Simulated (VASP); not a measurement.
# ZrBrN in VASP: single point with PBE

Aim: the single point of ZrBrN with PBE.

Everything below comes from runs of VASP 6.6.1. Logs are shortened: lines on timing, memory, paths and dates and some standing lists are left out, and cuts for length are marked.

### 1 The cell of the first run

The cell holds a slab with vacuum, 6 atoms: a = 3.635 Å, b = 3.635 Å, c = 36.300 Å, α = 90.00°, β = 90.00°, γ = 120.00°.

### 2 Single point, PBE

File INCAR:

```
SYSTEM = ZrBrN
ALGO = Normal ; DIPOL = 0.5 0.5 0.500
EDIFF = 1E-6 ; ENCUT = 520
GGA = PE ; IDIPOL = 3
ISIF = 2 ; ISMEAR = 0
LASPH = .TRUE. ; LCHARG = .TRUE.
LDIPOL = .TRUE. ; LELF = .TRUE.
LREAL = .FALSE. ; LVACPOTAV = .TRUE.
LVHAR = .TRUE. ; LWAVE = .FALSE.
NBANDS = 33 ; NELM = 80
PREC = Accurate ; SIGMA = 0.01
```

File KPOINTS:

```
k-points
0
G
  9 9 1
  0 0 0
```

File POSCAR:

```
ZrBrN
1.0
    3.6348908642      0.0000000001      0.0000000000
   -1.8174454322      3.1479078283      0.0000000000
    0.0000000000      0.0000000000     36.3000000000
Br Zr N
2 2 2
Direct
    0.6076301933      0.3923698067      0.4095455104
    0.6076301933      0.3923698067      0.5904544896
    0.9409635267      0.0590364733      0.4642049077
    0.2742968600      0.7257031400      0.5357950923
    0.2742968600      0.7257031400      0.4761187423
    0.9409635267      0.0590364733      0.5238812577
```

Potentials or basis: VASP PAW PBE potentials, release 64 (Br, Zr_sv, N).

Started as:

```sh
cat potpaw_PBE.64/Br/POTCAR potpaw_PBE.64/Zr_sv/POTCAR potpaw_PBE.64/N/POTCAR > POTCAR
mpirun -np 1 vasp_std > vasp.out
```

OUTCAR:

```text
SYSTEM = ZrBrN
   EDIFF = 1E-6
   ENCUT = 520
   GGA = PE
   ISIF = 2
   ISMEAR = 0
   LASPH = .TRUE.
   LREAL = .FALSE.
   NELM = 80
   PREC = Accurate

 ion  position               nearest neighbor table
   1  0.608  0.392  0.410-   3 2.89   3 2.89   3 2.89
   2  0.608  0.392  0.590-   4 2.89   4 2.89   4 2.89
   3  0.941  0.059  0.464-   5 2.14   5 2.14   5 2.14   6 2.17   1 2.89   1 2.89   1 2.89   4 3.34
                             4 3.34   4 3.34
   4  0.274  0.726  0.536-   6 2.14   6 2.14   6 2.14   5 2.17   2 2.89   2 2.89   2 2.89   3 3.34
                             3 3.34   3 3.34
   5  0.274  0.726  0.476-   3 2.14   3 2.14   3 2.14   4 2.17
   6  0.941  0.059  0.524-   4 2.14   4 2.14   4 2.14   3 2.17

  LATTYP: Found a hexagonal cell.
 ALAT       =     3.6348908642
 C/A-ratio  =     9.9865446739

  Lattice vectors:

 A1 = (   3.6348908642,   0.0000000001,   0.0000000000)
 A2 = (  -1.8174454322,   3.1479078283,   0.0000000000)
 A3 = (   0.0000000000,   0.0000000000,  36.3000000000)

Analysis of symmetry for initial positions (statically):
=====================================================================
 Subroutine PRICEL returns:
 Original cell was already a primitive cell.

 Routine SETGRP: Setting up the symmetry group for a
 hexagonal supercell.

 Subroutine GETGRP returns: Found 12 space group operations
 (whereof  2 operations were pure point group operations)
 out of a pool of 24 trial point group operations.

The static configuration has the point symmetry C_1h.
 The point group associated with its full space group is D_3d.

Analysis of symmetry for dynamics (positions and initial velocities):
=====================================================================
 Subroutine PRICEL returns:
 Original cell was already a primitive cell.

 Routine SETGRP: Setting up the symmetry group for a
 hexagonal supercell.

 Subroutine GETGRP returns: Found 12 space group operations
 (whereof  2 operations were pure point group operations)
 out of a pool of 24 trial point group operations.

The dynamic configuration has the point symmetry C_1h.
 The point group associated with its full space group is D_3d.

 Subroutine INISYM returns: Found 12 space group operations
 (whereof  2 operations are pure point group operations),
 and found     1 'primitive' translations

----------------------------------------------------------------------------------------

                                     Primitive cell

  volume of cell :     415.3555

  direct lattice vectors                    reciprocal lattice vectors
     3.634890864  0.000000000  0.000000000     0.275111424  0.158835654  0.000000000
    -1.817445432  3.147907828  0.000000000    -0.000000000  0.317671309  0.000000000
     0.000000000  0.000000000 36.300000000     0.000000000  0.000000000  0.027548209

  length of vectors
     3.634890864  3.634890864 36.300000000     0.317671309  0.317671309  0.027548209

  position of ions in fractional coordinates (direct lattice)
     0.607630193  0.392369807  0.409545510
     0.607630193  0.392369807  0.590454490
     0.940963527  0.059036473  0.464204908
     0.274296860  0.725703140  0.535795092
     0.274296860  0.725703140  0.476118742
     0.940963527  0.059036473  0.523881258

  ion indices of the primitive-cell ions
   primitive index   ion index
                 1           1
                 2           2
                 3           3
                 4           4
                 5           5
                 6           6

----------------------------------------------------------------------------------------

 KPOINTS: k-points

Automatic generation of k-mesh.
 Grid dimensions read from file:
 generate k-points for:    9    9    1

 Generating k-lattice:

  Cartesian coordinates                     Fractional coordinates (reciprocal lattice)
     0.030567936  0.017648406  0.000000000     0.111111111 -0.000000000  0.000000000
    -0.000000000  0.035296812  0.000000000     0.000000000  0.111111111  0.000000000
     0.000000000  0.000000000  0.027548209     0.000000000  0.000000000  1.000000000

  Length of vectors
     0.035296812  0.035296812  0.027548209

  Shift w.r.t. Gamma in fractional coordinates (k-lattice)
     0.000000000  0.000000000  0.000000000

 Subroutine IBZKPT returns following result:
 ===========================================

 Found     12 irreducible k-points:

 Following reciprocal coordinates:
            Coordinates               Weight
  0.000000  0.000000  0.000000      1.000000
  0.111111  0.000000  0.000000      6.000000
  0.222222  0.000000  0.000000      6.000000
  0.333333  0.000000  0.000000      6.000000
  0.444444  0.000000  0.000000      6.000000
  0.111111  0.111111  0.000000      6.000000
  0.222222  0.111111  0.000000     12.000000
  0.333333  0.111111  0.000000     12.000000
  0.444444  0.111111  0.000000      6.000000
  0.222222  0.222222  0.000000      6.000000
  0.333333  0.222222  0.000000     12.000000
  0.333333  0.333333  0.000000      2.000000
   k-points           NKPTS =     12   k-points in BZ     NKDIM =     12   number of bands    NBANDS=     33
   number of dos      NEDOS =    301   number of ions     NIONS =      6
   total plane-waves  NPLWV = 211680
   dimension x,y,z NGX =    28 NGY =   28 NGZ =  270
   dimension x,y,z NGXF=    56 NGYF=   56 NGZF=  540
   ions per type =               2   2   2
   NGX,Y,Z   is equivalent  to a cutoff of  12.81, 12.81, 12.37 a.u.
   NGXF,Y,Z  is equivalent  to a cutoff of  25.61, 25.61, 24.73 a.u.
 SYSTEM =  ZrBrN
   PREC   = accura    normal or accurate (medium, high low for compatibility)
   ISTART =      0    job   : 0-new  1-cont  2-samecut
   ICHARG =      2    charge: 1-file 2-atom 10-const
   ISPIN  =      1    spin polarized calculation?
   LNONCOLLINEAR =      F non collinear calculations
   LSORBIT =      F    spin-orbit coupling
   LASPH  =      T    aspherical Exc in radial PAW
   ENCUT  =  520.0 eV  38.22 Ry    6.18 a.u.   6.76  6.76 67.49*2*pi/ulx,y,z
   NELM   =     80;   NELMIN=  2; NELMDL= -5     # of ELM steps
   EDIFF  = 0.1E-05   stopping-criterion for ELM
   LREAL  =      F    real-space projection
   EDIFFG = 0.1E-04   stopping-criterion for IOM
   NSW    =      0    number of steps for IOM
   IBRION =     -1    ionic relax: 0-MD 1-quasi-New 2-CG
   NFREE  =      0    steps in history (QN), initial steepest desc. (CG)
   ISIF   =      2    stress and relaxation
   ISYM   =      2    0-nonsym 1-usesym 2-fastsym
   POTIM  = 0.5000    time-step for ionic-motion
   TEBEG  =    0.0;   TEEND  =   0.0 temperature during run
   PSTRESS=    0.0 pullay stress
   NELECT =      48.0000    total number of electrons
   NUPDOWN=      -1.0000    fix difference up-down
   EMIN   =  10.00;   EMAX   =-10.00  energy-range for DOS
   EFERMI =   0.00;   METHOD = LEGACY
   ISMEAR =     0;   SIGMA  =   0.01  broadening in eV -4-tet -1-fermi 0-gaus
   EFERMI_NEDOS =   21; number of points for ismear=-14 and -15
   IALGO  =     38    algorithm
   IMIX   =      4    mixing-type and parameters
     AMIX     =   0.40;   BMIX     =  1.00
     AMIX_MAG =   1.60;   BMIX_MAG =  1.00
  volume/ion in A,a.u.               =      69.23       467.16
  Fermi-wavevector in a.u.,A,eV,Ry     =   0.797410  1.506887  8.651447  0.635863
  Thomas-Fermi vector in A             =   1.904122
   LORBIT       =      0    0 simple, 1 ext, 2 COOP (PROOUT), +10 PAW based schemes
   GGA     = PE    functional components
   LHFCALC =     F    Hartree Fock is set to
   AEXX    =    0.0000 exact exchange contribution
   IVDW    =     0    specifies the selected vdW correction
   LEPSILON=     F    determine dielectric tensor
   LRPA    =     F    only Hartree local field effects (RPA)
 non-spin polarized calculation
 Gauss-broadening in eV      SIGMA  =   0.01
  energy-cutoff  :      520.00
  volume of cell :      415.36
 maximum number of plane-waves:     11214
 NGX is ok and might be reduce to    28
   NGX = 13   NGY = 13   NGZ =135

 number of electron      47.9999997 magnetization

 dipolmoment           0.000000      0.000000     -0.000000 electrons x Angstroem

 Free energy of the ion-electron system (eV)
  ---------------------------------------------------
  ext. energy  EPLUGINS =         0.00000000
  ---------------------------------------------------
  free energy    TOTEN  =       -46.99084694 eV

  energy without entropy =      -46.99084694  energy(sigma->0) =      -46.99084694

 E-fermi :  -3.2597     XC(G=0):  -2.9779

 val. band max:       -3.3394256038   @ k =   0.1111   0.0000   0.0000
 cond. band min:      -1.6475380417   @ k =   0.3333   0.3333   0.0000
 fundamental gap:      1.6918875621
 Fermi energy:        -3.2597483952

 k-point     1 :       0.0000    0.0000    0.0000
  band No.  band energies     occupation
      1     -51.5852      2.00000
      2     -51.5310      2.00000
      3     -29.9296      2.00000
      4     -29.5550      2.00000
      5     -29.5550      2.00000
      6     -29.4828      2.00000
[... 25 lines left out ...]
     32       2.3250      0.00000
     33       2.9200      0.00000

 k-point     2 :       0.1111    0.0000    0.0000
  band No.  band energies     occupation
      1     -51.5809      2.00000
      2     -51.5295      2.00000
      3     -29.9231      2.00000
      4     -29.6202      2.00000
      5     -29.5670      2.00000
      6     -29.5078      2.00000
[... 25 lines left out ...]
     32       2.5179      0.00000
     33       3.1272      0.00000
[... 322 lines left out ...]
     32       2.5699      0.00000
     33       2.7767      0.00000

 k-point    12 :       0.3333    0.3333    0.0000
  band No.  band energies     occupation
      1     -51.5297      2.00000
      2     -51.5297      2.00000
      3     -29.9401      2.00000
      4     -29.9401      2.00000
      5     -29.7891      2.00000
      6     -29.6430      2.00000
[... 25 lines left out ...]
     32       2.3905      0.00000
     33       3.1635      0.00000

------------------------ aborting loop because EDIFF is reached ----------------------------------------

 vacuum level on the upper side and lower side of the slab       (xc-potential included)        -0.100        -0.100

  FORCE on cell =-STRESS in cart. coord.  units (eV):
  Direction    XX          YY          ZZ          XY          YZ          ZX
  --------------------------------------------------------------------------------------
  -------------------------------------------------------------------------------------
  Total        1.7865522      1.7865522      1.0943767     -0.0000000      0.0000000      0.0000000
  in kB        6.8913813      6.8913813      4.2214090     -0.0000000      0.0000000      0.0000000
  external PRESSURE =       6.0013905 kB  Pullay stress =       0.0000000 kB

 VOLUME and BASIS-vectors are now :
 -----------------------------------------------------------------------------
  energy-cutoff  :      520.00
  volume of cell :      415.36
      direct lattice vectors                 reciprocal lattice vectors
     3.634890864  0.000000000  0.000000000     0.275111424  0.158835654  0.000000000
    -1.817445432  3.147907828  0.000000000    -0.000000000  0.317671309  0.000000000
     0.000000000  0.000000000 36.300000000     0.000000000  0.000000000  0.027548209

 POSITION                                       TOTAL-FORCE (eV/Angst)
 -----------------------------------------------------------------------------------
      1.49556      1.23514     14.86650         0.000000     -0.000000     -0.127996
      1.49556      1.23514     21.43350        -0.000000     -0.000000      0.127996
      3.31300      0.18584     16.85064        -0.000000      0.000000     -0.104702
     -0.32189      2.28445     19.44936        -0.000000     -0.000000      0.104702
     -0.32189      2.28445     17.28311         0.000000      0.000000     -0.017995
      3.31300      0.18584     19.01689        -0.000000      0.000000      0.017995
 -----------------------------------------------------------------------------------
    total drift:                               -0.000001      0.000001      0.000000

  FREE ENERGIE OF THE ION-ELECTRON SYSTEM (eV)
  ---------------------------------------------------
  free  energy   TOTEN  =       -46.9908469391 eV

  energy  without entropy=      -46.9908469391  energy(sigma->0) =      -46.99084694

 vacuum level on the upper side and lower side of the slab         2.964         2.964
```

Run time: 3.1 min. Hardware: 1 thread of Intel Xeon 6975P-C (Granite Rapids), shared host; peak memory 0.57 GiB.

Results:

| Quantity | Value |
| --- | --- |
| Free energy | -46.9908 eV |
| Largest force | 0.128 eV/Å |
| Band gap on the k mesh | 1.69 eV (least direct gap 2.05 eV) |
| Ionisation potential of the upper face | 6.30 eV |

Forces on the atoms (eV/Å):
```
Br   0.000  0.000 -0.128
Br   0.000  0.000  0.128
Zr   0.000  0.000 -0.105
Zr   0.000  0.000  0.105
N    0.000  0.000 -0.018
N    0.000  0.000  0.018
```

Levels at points of the mesh, in eV from the valence-band top:
```
           k point  band 22  band 23  band 24  band 25  band 26  band 27
(0.00, 0.00, 0.00)    -0.47    -0.47     0.00     2.72     2.72     3.41
```
